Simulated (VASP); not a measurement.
# MgO, phonon-limited transport: which settings are enough?

MgO, Fm-3m (no. 225), 2 atoms in the cell. PBE, Boltzmann transport, phonon-limited lifetimes; PAW potentials Mg, O (PBE set). VASP 6.6.1.

Wanted: electron mobility at 300 K within 10 %; hole mobility at 300 K within 10 %.

The series start from TRANSPORT_NEDOS: 501; ELPH_NBANDS: 8 empty; Cutoff of the last step (eV), with NGX, NGY, NGZ typed as the potential's grid: 520; performance: defaults; Supercell: 3x3x3; Dense mesh (KPOINTS_ELPH): 16x16x16. Each series keeps the choices made before it, and each single choice may use up half of a tolerance.

## TRANSPORT_NEDOS

| TRANSPORT_NEDOS | Electron mobility at 300 K (cm^2/(V s)) | Hole mobility at 300 K (cm^2/(V s)) | Time of the last step (s) |
|---|---|---|---|
| 101 | 82.49 | 20.28 | 16 |
| 501 | 82.42 | 8.93 | 43 |
| 2001 (reference) | 82.37 | 8.82 | 61 |

## ELPH_NBANDS

| ELPH_NBANDS | Electron mobility at 300 K (cm^2/(V s)) | Hole mobility at 300 K (cm^2/(V s)) | Time of the last step (s) |
|---|---|---|---|
| 2 empty | 82.42 | 8.93 | 45 |
| 4 empty | 82.42 | 8.93 | 43 |
| 8 empty | 82.42 | 8.93 | 43 |
| 16 empty (reference) | 82.42 | 8.93 | 58 |

## Cutoff of the last step (eV), with NGX, NGY, NGZ typed as the potential's grid

| Cutoff of the last step (eV), with NGX, NGY, NGZ typed as the potential's grid | Electron mobility at 300 K (cm^2/(V s)) | Hole mobility at 300 K (cm^2/(V s)) | Time of the last step (s) |
|---|---|---|---|
| 280 | 88.55 | 11.47 | 34 |
| 340 | 81.93 | 9.61 | 42 |
| 400 | 82.25 | 8.81 | 42 |
| 520 (reference) | 82.42 | 8.93 | 45 |

## Dense mesh (KPOINTS_ELPH)

| Dense mesh (KPOINTS_ELPH) | Electron mobility at 300 K (cm^2/(V s)) | Hole mobility at 300 K (cm^2/(V s)) | Time of the last step (s) |
|---|---|---|---|
| 9x9x9 | 67.78 | 15.86 | 16 |
| 12x12x12 | 77.39 | 10.96 | 22 |
| 16x16x16 | 82.25 | 8.81 | 42 |
| 20x20x20 | 100.9 | 10.42 | 50 |
| 26x26x26 | 238.1 | 9.33 | 137 |
| 33x33x33 | 458.3 | 10.33 | 228 |
| 40x40x40 | 287.3 | 10.1 | 469 |
| 50x50x50 (reference) | 239.8 | 10.05 | 1113 |

## Question

The rows run from the loosest to the tightest. For each series: choose the loosest value from which every tighter one stays within half of the tolerance.

## Answer

- TRANSPORT_NEDOS: 501
- ELPH_NBANDS: 2 empty
- Cutoff of the last step (eV), with NGX, NGY, NGZ typed as the potential's grid: 400
- Dense mesh (KPOINTS_ELPH): 50x50x50, the tightest run, since the next looser one is off by more than half of the tolerance (convergence isn't shown beyond it)

A joint check of all choices isn't shown.

## The input

INCAR.step1:
```
SYSTEM = MgO
ALGO = Normal ; EDIFF = 1E-8
EDIFFG = -0.001 ; EFERMI = MIDGAP
ENCUT = 520 ; GGA = PE
IBRION = 2 ; ISIF = 3
ISMEAR = 0 ; LASPH = .TRUE.
LCHARG = .FALSE. ; LREAL = .FALSE.
LWAVE = .FALSE. ; NELM = 100
NSW = 60 ; PREC = Accurate
SIGMA = 0.01
```

INCAR.step2, as INCAR.step1 but for:
```
- EDIFFG = -0.001
- IBRION = 2
- ISIF = 3
- NSW = 60
+ LEPSILON = .TRUE.
```

INCAR.step3:
```
SYSTEM = MgO
ALGO = Normal ; EDIFF = 1E-7
EFERMI = MIDGAP ; ELPH_POT_GENERATE = .TRUE.
ELPH_POT_LATTICE = 0.0000000000 2.1233369991 2.1233369991 2.1233369991 0.0000000000 2.1233369991 2.1233369991 2.1233369991 0.0000000000 ; ENCUT = 520
GGA = PE ; IBRION = 6
ISMEAR = 0 ; KPAR = 2
LASPH = .TRUE. ; LCHARG = .FALSE.
LREAL = .FALSE. ; LWAVE = .FALSE.
NELM = 100 ; NFREE = 2
NSW = 1 ; PHON_BORN_CHARGES = 1.97935 0.00000 0.00000 0.00000 1.97935 0.00000 0.00000 0.00000 1.97935 -1.97935 0.00000 0.00000 0.00000 -1.97935 0.00000 0.00000 0.00000 -1.97935
PHON_DIELECTRIC = 3.16336 0.00000 0.00000 0.00000 3.16336 0.00000 0.00000 0.00000 3.16336 ; POTIM = 0.015
PREC = Accurate ; SIGMA = 0.01
```

INCAR.step4:
```
SYSTEM = MgO
ALGO = Normal ; EDIFF = 1E-8
EFERMI = MIDGAP ; ELPH_FERMI_NEDOS = 2001
ELPH_ISMEAR = -24 ; ELPH_MODE = TRANSPORT
ELPH_NBANDS = 6 ; ELPH_SCATTERING_APPROX = SERTA
ELPH_SELFEN_CARRIER_DEN = -1e17 1e17 ; ELPH_SELFEN_TEMPS = 200 300 400
ENCUT = 400 ; GGA = PE
ISMEAR = 0 ; KPAR = 8
LASPH = .TRUE. ; LCHARG = .FALSE.
LREAL = .FALSE. ; LWAVE = .FALSE.
NELM = 100 ; NGX = 24
NGY = 24 ; NGZ = 24
PREC = Accurate ; SIGMA = 0.01
TRANSPORT_NEDOS = 501
```

KPOINTS.step1:
```
k-points
0
Gamma
  12 12 12
```

KPOINTS.step2:
```
k-points
0
Gamma
  13 13 13
```

KPOINTS.step3:
```
Automatic mesh
0
Gamma
  2 2 2
  0 0 0
```

KPOINTS.step4:
```
k-points
0
Gamma
  8 8 8
```

KPOINTS_ELPH:
```
Automatic mesh
0
Gamma
  50 50 50
  0 0 0
```

POSCAR.step1:
```
MgO
1.0
    0.0000000000      2.0970013927      2.0970013927
    2.0970013927      0.0000000000      2.0970013927
    2.0970013927      2.0970013927      0.0000000000
Mg O
1 1
Direct
    0.0000000000      0.0000000000      0.0000000000
    0.5000000000      0.5000000000      0.5000000000
```

POSCAR.step2:
```
Mg O
 1.0000000000000000
    -0.0000000000000000    2.1233369991341222    2.1233369991341222
     2.1233369991341222    0.0000000000000000    2.1233369991341222
     2.1233369991341222    2.1233369991341222    0.0000000000000000
 Mg  O
   1   1
Direct
  0.0000000000000000  0.0000000000000000 -0.0000000000000000
  0.5000000000000000  0.5000000000000000  0.5000000000000000
```

POSCAR.step3:
```
Mg O
 1.0000000000000000
     0.0000000000000000    6.3700109974023666    6.3700109974023666
     6.3700109974023666    0.0000000000000000    6.3700109974023666
     6.3700109974023666    6.3700109974023666    0.0000000000000000
 Mg  O
  27  27
Direct
  0.0000000000000000  0.0000000000000000 -0.0000000000000000
  0.0000000000000000  0.0000000000000000  0.3333333333333333
  0.0000000000000000  0.0000000000000000  0.6666666666666666
  0.0000000000000000  0.3333333333333333 -0.0000000000000000
  0.0000000000000000  0.3333333333333333  0.3333333333333333
  0.0000000000000000  0.3333333333333333  0.6666666666666666
  0.0000000000000000  0.6666666666666666 -0.0000000000000000
  0.0000000000000000  0.6666666666666666  0.3333333333333333
  0.0000000000000000  0.6666666666666666  0.6666666666666666
  0.3333333333333333  0.0000000000000000 -0.0000000000000000
  0.3333333333333333  0.0000000000000000  0.3333333333333333
  0.3333333333333333  0.0000000000000000  0.6666666666666666
  0.3333333333333333  0.3333333333333333 -0.0000000000000000
  0.3333333333333333  0.3333333333333333  0.3333333333333333
  0.3333333333333333  0.3333333333333333  0.6666666666666666
  0.3333333333333333  0.6666666666666666 -0.0000000000000000
  0.3333333333333334  0.6666666666666666  0.3333333333333333
  0.3333333333333333  0.6666666666666666  0.6666666666666666
  0.6666666666666666  0.0000000000000000 -0.0000000000000000
  0.6666666666666666  0.0000000000000000  0.3333333333333333
  0.6666666666666666  0.0000000000000000  0.6666666666666666
  0.6666666666666666  0.3333333333333333 -0.0000000000000000
  0.6666666666666666  0.3333333333333335  0.3333333333333332
  0.6666666666666666  0.3333333333333333  0.6666666666666666
  0.6666666666666666  0.6666666666666666 -0.0000000000000000
  0.6666666666666666  0.6666666666666666  0.3333333333333333
  0.6666666666666666  0.6666666666666666  0.6666666666666666
  0.1666666666666667  0.1666666666666667  0.1666666666666667
  0.1666666666666667  0.1666666666666667  0.5000000000000000
  0.1666666666666667  0.1666666666666667  0.8333333333333333
  0.1666666666666667  0.4999999999999999  0.1666666666666666
  0.1666666666666667  0.5000000000000001  0.5000000000000000
  0.1666666666666665  0.4999999999999998  0.8333333333333336
  0.1666666666666666  0.8333333333333331  0.1666666666666667
  0.1666666666666665  0.8333333333333333  0.5000000000000001
  0.1666666666666667  0.8333333333333333  0.8333333333333333
  0.4999999999999998  0.1666666666666667  0.1666666666666667
  0.5000000000000002  0.1666666666666667  0.4999999999999999
  0.4999999999999998  0.1666666666666665  0.8333333333333336
  0.4999999999999999  0.4999999999999999  0.1666666666666666
  0.4999999999999999  0.4999999999999999  0.4999999999999999
  0.5000000000000001  0.5000000000000001  0.8333333333333333
  0.5000000000000002  0.8333333333333334  0.1666666666666666
  0.4999999999999998  0.8333333333333331  0.5000000000000002
  0.5000000000000001  0.8333333333333333  0.8333333333333333
  0.8333333333333331  0.1666666666666666  0.1666666666666667
  0.8333333333333333  0.1666666666666665  0.5000000000000001
  0.8333333333333333  0.1666666666666667  0.8333333333333333
  0.8333333333333334  0.5000000000000002  0.1666666666666666
  0.8333333333333331  0.4999999999999998  0.5000000000000002
  0.8333333333333333  0.5000000000000001  0.8333333333333333
  0.8333333333333333  0.8333333333333333  0.1666666666666667
  0.8333333333333333  0.8333333333333333  0.5000000000000001
  0.8333333333333333  0.8333333333333333  0.8333333333333333
```

Commands (each step's output is kept before the next begins):
```
cat potpaw_PBE.64/Mg/POTCAR potpaw_PBE.64/O/POTCAR > POTCAR
cp INCAR.step1 INCAR
cp KPOINTS.step1 KPOINTS
cp POSCAR.step1 POSCAR
mpirun -np 8 vasp_std > vasp.out
cp CONTCAR POSCAR
cp INCAR.step2 INCAR
cp KPOINTS.step2 KPOINTS
cp POSCAR.step2 POSCAR
mpirun -np 8 vasp_std > vasp.out
cp INCAR.step3 INCAR
cp KPOINTS.step3 KPOINTS
cp POSCAR.step3 POSCAR
mpirun -np 8 vasp_std > vasp.out
cp CONTCAR_ELPH POSCAR
cp INCAR.step4 INCAR
cp KPOINTS.step4 KPOINTS
mpirun -np 8 vasp_std > vasp.out
```

Limits: Mobilities hold at 1e+17 electrons or 1e+17 holes per cm3, the lowest densities typed; the run on default settings misses them and stands at 4e+15 and 3e+18; scattering by impurities isn't included.

The chosen input took VASP 6.6.1 2302 s on 8 cores (Intel Xeon Platinum 8559C (Emerald Rapids)), a shared host.

## An input that fails: transport mesh far too coarse

It runs to its end, but against the unchanged starting input it is off by 85 % in the electron mobility at 300 K, 76 % in the hole mobility at 300 K.

Dense mesh (KPOINTS_ELPH): 16 × 16 × 16 becomes 4 × 4 × 4.

Changes against the starting input:
```
(KPOINTS_ELPH)
-  16 16 16
+  4 4 4
```
